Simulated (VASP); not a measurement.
A run of VASP 6.6.1 is set up as follows.

INCAR

```
PREC = Accurate ; ENCUT = 520
EDIFF = 1E-6 ; ISMEAR = -1
SIGMA = 0.05 ; LREAL = False
LASPH = True ; NELM = 100
ALGO = Normal ; ISIF = 2
LWAVE = False ; LCHARG = False
GGA = PE ; NBANDS = 40
```

File KPOINTS:

```
regular mesh
0
Gamma
  3 3 2
```

Contents of POSCAR:

```
K2Sb2Au3
1.0
    6.2868641900      0.0000000000      0.0000000000
   -3.1434321000      5.4445841000      0.0000000000
   -3.1434321000      1.8148613700      7.2761750000
K Au Sb
2 3 2
Direct
    0.4188063483      0.4083006917      0.5811174140
    0.0768104856      0.9566518196      0.1975636925
    0.4843270785     -0.0446196420      0.0238158098
   -0.0111075261      0.5336611995     -0.0087793380
    0.5302986816      0.5241673581     -0.0029854972
    0.2355823264      0.7399501824      0.7291895811
    0.7569690285      0.2338645263      0.2707385405
```

Potentials or basis: VASP PAW PBE potentials, release 64 (K_sv, Au, Sb).

Launch:

```sh
$ cat potpaw_PBE.64/K_sv/POTCAR potpaw_PBE.64/Au/POTCAR potpaw_PBE.64/Sb/POTCAR > POTCAR
$ mpirun -np 1 vasp_std > vasp.out
```

(1) Estimate the pressure.

(2) Estimate the band gap on the k mesh.

(3) Estimate the largest force.

Answers

(1) 0.4 GPa.

(2) none (metal or under the smearing width).

(3) 0.241 eV/Å.

Caveat: the k mesh is coarse (spacing up to 0.43 Å⁻¹), so the values aren't converged.

Cost: the PBE single point behind this (7 atoms in its input) took 95 s of wall time on one MPI rank of AMD EPYC 9R45 (Zen 5). The host was shared with other jobs, which can slow a run.
